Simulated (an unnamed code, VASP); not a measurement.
## Cross-check of V4GaS8 between VASP and the unnamed code

One calculation is typed for both programs; each brings its own data sets and cutoff. How far apart do they land?

Program: the unnamed code. Level of theory: plane waves, with VASP 6.6.1 beside it; single point at PBE, DFT+U. Results are calculated unless marked as measured.

**1. Set-up**

It takes space group R3m (No. 160, trigonal). The conventional cell has a = 6.799 Å, b = 6.799 Å, c = 16.782 Å, α = 90.00°, β = 90.00°, γ = 120.00°. Nearest to V lie 6 S at 2.25 to 2.52 Å. Nearest to V lie 6 S at 2.27 to 2.50 Å. Nearest to Ga lie 4 S at 2.30 to 2.32 Å. Nearest to S lie 1 Ga at 2.32 Å and 3 V at 2.51 Å. Nearest to S lie 1 Ga at 2.30 Å and 3 V at 2.50 to 2.52 Å. S has 3 V at 2.25 to 2.27 Å nearest. Farther neighbours and most contacts between anions are not listed.

**2. VASP: single point, PBE, DFT+U**

A single point gives forces, pressure and levels at one fixed geometry, so differences don't come from the geometry; what else differs is listed under the comparison.

Lines of VASP's logs that name or quote its potential files are left out.

INCAR

```
SYSTEM = V4GaS8
PREC = Normal
ENCUT = 350
EDIFF = 1E-06
NELM = 150
ISMEAR = -1
SIGMA = 0.05
LREAL = .FALSE.
ALGO = Normal
GGA = PE
NBANDS = 73
ISPIN = 2
MAGMOM = 2 2 2 -2 0 0 0 0 0 0 0 0 0
LDAU = .TRUE.
LDAUTYPE = 2
LDAUL = 2 -1 -1
LDAUU = 3.2 0 0
LDAUJ = 0 0 0
LDAUPRINT = 1
LASPH = .TRUE.
LMAXMIX = 4
LORBIT = 11
LWAVE = .FALSE.
LCHARG = .FALSE.
KPAR = 4
AMIX = 0.2
BMIX = 1E-04
AMIX_MAG = 0.8
BMIX_MAG = 1E-04
```

POSCAR

```
V4GaS8
1.0
    3.3995000000      1.9627022401      5.5940000000
   -3.3995000000      1.9627022401      5.5940000000
    0.0000000000     -3.9254044802      5.5940000000
V Ga S
4 1 8
Direct
    0.3944000000      0.3944000000      0.8115000000
    0.8115000000      0.3944000000      0.3944000000
    0.3944000000      0.8115000000      0.3944000000
    0.3903000000      0.3903000000      0.3903000000
    0.0000000000      0.0000000000      0.0000000000
    0.1384000000      0.1384000000      0.1384000000
    0.1344000000      0.1344000000      0.5863000000
    0.5863000000      0.1344000000      0.1344000000
    0.1344000000      0.5863000000      0.1344000000
    0.6245000000      0.6245000000      0.1187000000
    0.1187000000      0.6245000000      0.6245000000
    0.6245000000      0.1187000000      0.6245000000
    0.6285000000      0.6285000000      0.6285000000
```

KPOINTS

```
Automatic mesh
0
Gamma
6 6 6
0 0 0
```

Potentials, in the order of the species: V_sv, Ga_d and S (PBE family, release 64).

Run with:

```bash
> mpirun -np 4 vasp_std
```

Numbers of over 12 decimals in the logs are rounded to 6 here.

Output:

```text
[banner, memory and clock lines left out]
running    4 mpi-ranks, on    1 nodes
 distrk:  each k-point on    1 cores,    4 groups
 distr:  one band on    1 cores,    1 groups

 POSCAR found type information on POSCAR V GaS
 POSCAR found :  3 types and      13 ions
 LDA part: xc-table for (Slater+PW92), standard interpolation
 POSCAR, INCAR and KPOINTS ok, starting setup
 FFT: planning ... GRIDC
 FFT: planning ... GRID_SOFT
 FFT: planning ... GRID
 WAVECAR not read
 entering main loop
       N       E                     dE             d eps       ncg     rms          rms(c)
DAV:   1     0.123251618137E+04    0.12325E+04   -0.47312E+04 11481   0.133E+03
DAV:   2     0.985068393466E+02   -0.11340E+04   -0.10743E+04  9778   0.445E+02
DAV:   3    -0.713173672253E+02   -0.16982E+03   -0.16046E+03 11985   0.150E+02
DAV:   4    -0.821012677988E+02   -0.10784E+02   -0.10649E+02 11480   0.388E+01
DAV:   5    -0.824923324785E+02   -0.39106E+00   -0.38995E+00 12414   0.777E+00    0.482E+01
DAV:   6    -0.721171602784E+02    0.10375E+02   -0.36575E+01 11769   0.336E+01    0.225E+01
DAV:   7    -0.718497166820E+02    0.26744E+00   -0.52710E+00 12163   0.158E+01    0.194E+01
DAV:   8    -0.714830769491E+02    0.36664E+00   -0.37265E+00 12196   0.114E+01    0.151E+01
DAV:   9    -0.714684556406E+02    0.14621E-01   -0.19031E+00 10990   0.617E+00    0.639E+00
DAV:  10    -0.714583909248E+02    0.10065E-01   -0.58184E-01 11200   0.472E+00    0.418E+00
DAV:  11    -0.714629097841E+02   -0.45189E-02   -0.13445E-01 11957   0.182E+00    0.182E+00
DAV:  12    -0.714808183087E+02   -0.17909E-01   -0.48796E-02 11208   0.109E+00    0.135E+00
DAV:  13    -0.714873228446E+02   -0.65045E-02   -0.19646E-02 11475   0.591E-01    0.698E-01
DAV:  14    -0.714955097912E+02   -0.81869E-02   -0.17098E-02 11287   0.445E-01    0.454E-01
[...]
DAV:  19    -0.715187959997E+02   -0.12400E-02   -0.55852E-03 11514   0.226E-01    0.914E-02
DAV:  20    -0.715193682355E+02   -0.57224E-03   -0.13441E-03 11402   0.113E-01    0.706E-02
DAV:  21    -0.715195428587E+02   -0.17462E-03   -0.16130E-04 11280   0.473E-02    0.383E-02
DAV:  22    -0.715195822240E+02   -0.39365E-04   -0.20444E-04 11423   0.469E-02    0.280E-02
DAV:  23    -0.715196033187E+02   -0.21095E-04   -0.22605E-05 10256   0.208E-02    0.164E-02
DAV:  24    -0.715196080406E+02   -0.47219E-05   -0.10448E-05  9925   0.120E-02    0.776E-03
DAV:  25    -0.715196120976E+02   -0.40570E-05   -0.50447E-06  8295   0.980E-03    0.431E-03
DAV:  26    -0.715196126788E+02   -0.58121E-06   -0.23240E-06  6075   0.672E-03
   1 F= -.71519613E+02 E0= -.71498317E+02  d E =-.425922E-01  mag=     1.0250
```

From OUTCAR (step 2):

```text
ion  position               nearest neighbor table
   1  0.394  0.394  0.812-  11 2.25  12 2.25  13 2.29   6 2.51   9 2.52   8 2.52   2 2.84   3 2.84
                             4 2.91
   2  0.812  0.394  0.394-  12 2.25  10 2.25  13 2.29   6 2.51   9 2.52   7 2.52   1 2.84   3 2.84
                             4 2.91
   3  0.394  0.812  0.394-  11 2.25  10 2.25  13 2.29   6 2.51   8 2.52   7 2.52   1 2.84   2 2.84
                             4 2.91
   4  0.390  0.390  0.390-  10 2.27  11 2.27  12 2.27   7 2.50   9 2.50   8 2.50   1 2.91   2 2.91
                             3 2.91
   5  0.000  0.000  0.000-   7 2.30   8 2.30   9 2.30   6 2.32
   6  0.138  0.138  0.138-   5 2.32   1 2.51   3 2.51   2 2.51
   7  0.134  0.134  0.586-   5 2.30   4 2.50   2 2.52   3 2.52
   8  0.586  0.134  0.134-   5 2.30   4 2.50   3 2.52   1 2.52
   9  0.134  0.586  0.134-   5 2.30   4 2.50   2 2.52   1 2.52
  10  0.624  0.624  0.119-   2 2.25   3 2.25   4 2.27
  11  0.119  0.624  0.624-   3 2.25   1 2.25   4 2.27
  12  0.624  0.119  0.624-   2 2.25   1 2.25   4 2.27
  13  0.629  0.629  0.629-   1 2.29   2 2.29   3 2.29

  LATTYP: Found a trigonal (rhomboedric) cell.
 ALAT       =     6.8338595488
 COS(alpha) =     0.5050879945

 Subroutine GETGRP returns: Found  6 space group operations
 (whereof  6 operations were pure point group operations)

The static configuration has the point symmetry C_3v.

 Found     32 irreducible k-points:

   k-points           NKPTS =     32   k-points in BZ     NKDIM =     32   number of bands    NBANDS=     73

   dimension x,y,z NGX =    32 NGY =   32 NGZ =   32
   dimension x,y,z NGXF=    64 NGYF=   64 NGZF=   64

   ENCUT  =  350.0 eV  25.72 Ry    5.07 a.u.  10.42 10.42 10.42*2*pi/ulx,y,z

   NELECT =     113.0000    total number of electrons

 k-points in reciprocal lattice and weights: Automatic mesh
   0.00000000  0.00000000  0.00000000       0.005
   0.16666667 -0.00000000  0.00000000       0.028
   0.33333333  0.00000000 -0.00000000       0.028
   0.50000000  0.00000000 -0.00000000       0.014
   0.16666667  0.16666667 -0.00000000       0.028
   0.33333333  0.16666667 -0.00000000       0.056
   0.50000000  0.16666667 -0.00000000       0.056
  -0.33333333  0.16666667  0.00000000       0.056
  -0.16666667  0.16666667  0.00000000       0.028
[...]
-0.33333333  0.50000000  0.33333333       0.028
   0.50000000  0.50000000  0.50000000       0.005

atom =   1  type =  1  l = 2

 onsite density matrix

spin component  1

  0.3493  0.0000  0.0000  0.1031 -0.0000
  0.0000  0.4468  0.0945 -0.0000  0.1597
  0.0000  0.0945  0.3510 -0.0000  0.0915
  0.1031 -0.0000 -0.0000  0.4700  0.0000
 -0.0000  0.1597  0.0915  0.0000  0.4941

spin component  2

  0.1493  0.0000  0.0000 -0.0732 -0.0000
  0.0000  0.1970 -0.0123 -0.0000 -0.0588
  0.0000 -0.0123  0.1227 -0.0000 -0.0674
 -0.0732 -0.0000 -0.0000  0.2129 -0.0000
 -0.0000 -0.0588 -0.0674 -0.0000  0.2237

 occupancies and eigenvectors

  o =  0.0761  v =  0.0000  0.0000  0.0000  0.0000  0.0000  0.0000  0.3238  0.8052  0.0000  0.4969      0.0000  0.0000  0.0000  0.0000  0.0000  0.0000  0.0000  0.0000  0.0000  0.0000
  o =  0.1012  v =  0.0000  0.0000  0.0000  0.0000  0.0000 -0.8361  0.0000  0.0000 -0.5486 -0.0000      0.0000  0.0000  0.0000  0.0000  0.0000  0.0000  0.0000  0.0000  0.0000  0.0000
  o =  0.1824  v =  0.0000  0.0000  0.0000  0.0000  0.0000  0.0000  0.8022 -0.5120 -0.0000  0.3070      0.0000  0.0000  0.0000  0.0000  0.0000  0.0000  0.0000  0.0000  0.0000  0.0000
  o =  0.2609  v =  0.0000  0.0000  0.0000  0.0000  0.0000 -0.5486  0.0000 -0.0000  0.8361  0.0000      0.0000  0.0000  0.0000  0.0000  0.0000  0.0000  0.0000  0.0000  0.0000  0.0000
  o =  0.2848  v =  0.0000  0.0000  0.0000  0.0000  0.0000  0.0000 -0.5016 -0.2992 -0.0000  0.8117      0.0000  0.0000  0.0000  0.0000  0.0000  0.0000  0.0000  0.0000  0.0000  0.0000
[...]
o =  0.6895  v =  0.0000  0.0000  0.0000  0.0000  0.0000  0.0000 -0.5155  0.0000  0.0000 -0.8569      0.0000  0.0000  0.0000  0.0000  0.0000  0.0000  0.0000  0.0000  0.0000  0.0000
  o =  0.6895  v =  0.0000  0.0000  0.0000  0.0000  0.0000  0.8569  0.0000 -0.0000  0.5155  0.0000      0.0000  0.0000  0.0000  0.0000  0.0000  0.0000  0.0000  0.0000  0.0000  0.0000

 average (electrostatic) potential at core
       1 -74.7844       2 -74.7844       3 -74.7844       4 -73.3957       5 -63.9634
       6 -85.1481       7 -84.9210       8 -84.9210       9 -84.9210      10 -84.9907
      11 -84.9907      12 -84.9907      13 -85.2456

 E-fermi :   6.4688

 spin component 1
 k-point     1 :       0.0000    0.0000    0.0000
  band No.  band energies     occupation
    ...
     52       5.0464      1.00000
     53       5.0464      1.00000
     54       5.4681      1.00000
     55       5.4681      1.00000
     56       5.7496      1.00000
     57       6.5392      0.19651
     58       6.5392      0.19651
     59       6.9357      0.00009
     60       7.3030      0.00000
     61       7.5635      0.00000
    ...

 k-point     2 :       0.1667   -0.0000    0.0000
  band No.  band energies     occupation
    ...
     53       5.0702      1.00000
     54       5.2741      1.00000
     55       5.4674      1.00000
     56       5.6511      1.00000
     57       6.4049      0.78200
     58       6.5697      0.11740
     59       7.0848      0.00000
     60       7.2776      0.00000
     61       7.4684      0.00000
     62       7.6248      0.00000
    ...

 k-point     3 :       0.3333    0.0000   -0.0000
  band No.  band energies     occupation
    ...
     53       5.0559      1.00000
     54       5.3179      1.00000
     55       5.4241      1.00000
     56       5.4694      1.00000
     57       6.2718      0.98094
     58       6.5924      0.07789
     59       7.2133      0.00000
     60       7.2823      0.00000
     61       7.4506      0.00000
     62       7.7237      0.00000
    ...

 k-point     4 :       0.5000    0.0000   -0.0000
  band No.  band energies     occupation
    ...
     53       5.0459      1.00000
     54       5.1460      1.00000
     55       5.4090      1.00000
     56       5.4684      1.00000
     57       6.2211      0.99300
     58       6.5896      0.08204
     59       7.2365      0.00000
     60       7.2993      0.00000
     61       7.4554      0.00000
     62       7.7742      0.00000
    ...

 k-point     5 :       0.1667    0.1667   -0.0000
  band No.  band energies     occupation
    ...
     53       5.1318      1.00000
     54       5.2773      1.00000
     55       5.4193      1.00000
     56       5.5157      1.00000
     57       6.4407      0.63685
     58       6.5498      0.16513
     59       7.0602      0.00001
     60       7.2866      0.00000
     61       7.5278      0.00000
     62       7.6252      0.00000
    ...

 k-point     6 :       0.3333    0.1667   -0.0000
  band No.  band energies     occupation
    ...
     53       4.9938      1.00000
     54       5.2277      1.00000
     55       5.3770      1.00000
     56       5.4537      1.00000
     57       6.3530      0.91019
     58       6.5700      0.11669
     59       7.1377      0.00000
     60       7.3066      0.00000
     61       7.5322      0.00000
     62       7.7135      0.00000
    ...

  Total       13.2866784     13.2866784      9.3749383      0.0000000      0.0000000      0.0000000
  in kB       95.0569398     95.0569398     67.0711614      0.0000000      0.0000000      0.0000000
  external PRESSURE =      85.7283470 kB  Pullay stress =       0.0000000 kB

  energy-cutoff  :      350.00
  volume of cell :      223.95
      direct lattice vectors                 reciprocal lattice vectors
     3.399500000  1.962702240  5.594000000     0.147080453  0.084916939  0.059587653
    -3.399500000  1.962702240  5.594000000    -0.147080453  0.084916939  0.059587653
     0.000000000 -3.925404480  5.594000000     0.000000000 -0.169833878  0.059587653

 POSITION                                       TOTAL-FORCE (eV/Angst)
 -----------------------------------------------------------------------------------
      0.00000     -1.63729      8.95208         0.000000     -1.446008      0.282314
      1.41793      0.81864      8.95208         1.252280      0.723004      0.282314
     -1.41793      0.81864      8.95208        -1.252280      0.723004      0.282314
      0.00000      0.00000      6.55001         0.000000      0.000000     -1.839602
      0.00000      0.00000      0.00000         0.000000      0.000000     -0.162946
      0.00000      0.00000      2.32263         0.000000      0.000000     -0.807123
      0.00000     -1.77389      4.78343         0.000000     -0.617562      0.249492
      1.53623      0.88695      4.78343         0.534825      0.308781      0.249492
     -1.53623      0.88695      4.78343        -0.534825      0.308781      0.249492
      0.00000      1.98547      7.65091         0.000000      1.720227      0.282061
     -1.71947     -0.99273      7.65091        -1.489761     -0.860114      0.282061
      1.71947     -0.99273      7.65091         1.489761     -0.860114      0.282061
      0.00000      0.00000     10.54749         0.000000      0.000000      0.368068
 -----------------------------------------------------------------------------------
    total drift:                                0.000000      0.000000     -0.007998

  FREE ENERGIE OF THE ION-ELECTRON SYSTEM (eV)
  ---------------------------------------------------
  free  energy   TOTEN  =       -71.5196126788 eV

  energy  without entropy=      -71.4770204539  energy(sigma->0) =      -71.49831657

 total charge
# of ion       s       p       d       tot
------------------------------------------
    1        2.263   6.254   2.987  11.505
    2        2.263   6.254   2.987  11.505
    3        2.263   6.254   2.987  11.505
    4        2.242   6.238   3.108  11.588
    5        0.842   0.768  10.045  11.656
    6        1.334   2.404   0.000   3.738
    7        1.333   2.418   0.000   3.751
    8        1.333   2.418   0.000   3.751
    9        1.333   2.418   0.000   3.751
   10        1.360   2.417   0.000   3.778
   11        1.360   2.417   0.000   3.778
   12        1.360   2.417   0.000   3.778
   13        1.364   2.390   0.000   3.754
--------------------------------------------------
tot         20.652  45.071  22.114  87.837

 magnetization (x)
# of ion       s       p       d       tot
------------------------------------------
    1        0.012   0.013   1.201   1.226
    2        0.012   0.013   1.201   1.226
    3        0.012   0.013   1.201   1.226
    4       -0.023  -0.026  -1.988  -2.036
    5        0.001   0.008  -0.002   0.008
    6       -0.005  -0.059   0.000  -0.064
    7       -0.001  -0.032   0.000  -0.032
    8       -0.001  -0.032   0.000  -0.032
    9       -0.001  -0.032   0.000  -0.032
   10       -0.003  -0.081   0.000  -0.084
   11       -0.003  -0.081   0.000  -0.084
   12       -0.003  -0.081   0.000  -0.084
   13       -0.003  -0.107   0.000  -0.110
--------------------------------------------------
tot         -0.004  -0.482   1.612   1.127

[... 6 further parts left out ...]
```

The run ends at a pressure of 8.57 GPa, with forces up to 1.8 eV/Å.

[end of part 1 of 2]

[Lines on the potential files, build, host, timing and source positions are cut from VASP's logs without a mark.]

[Logs are printed without paths, hosts, clocks, repeated set-up lines and the standing remarks that a program may print on its own settings, such as how far it seeks lower states.]

[Hosts, paths, dates, database ids (printed as entryN), source tags and the programs' standing remarks are cut or masked in the printed files.]
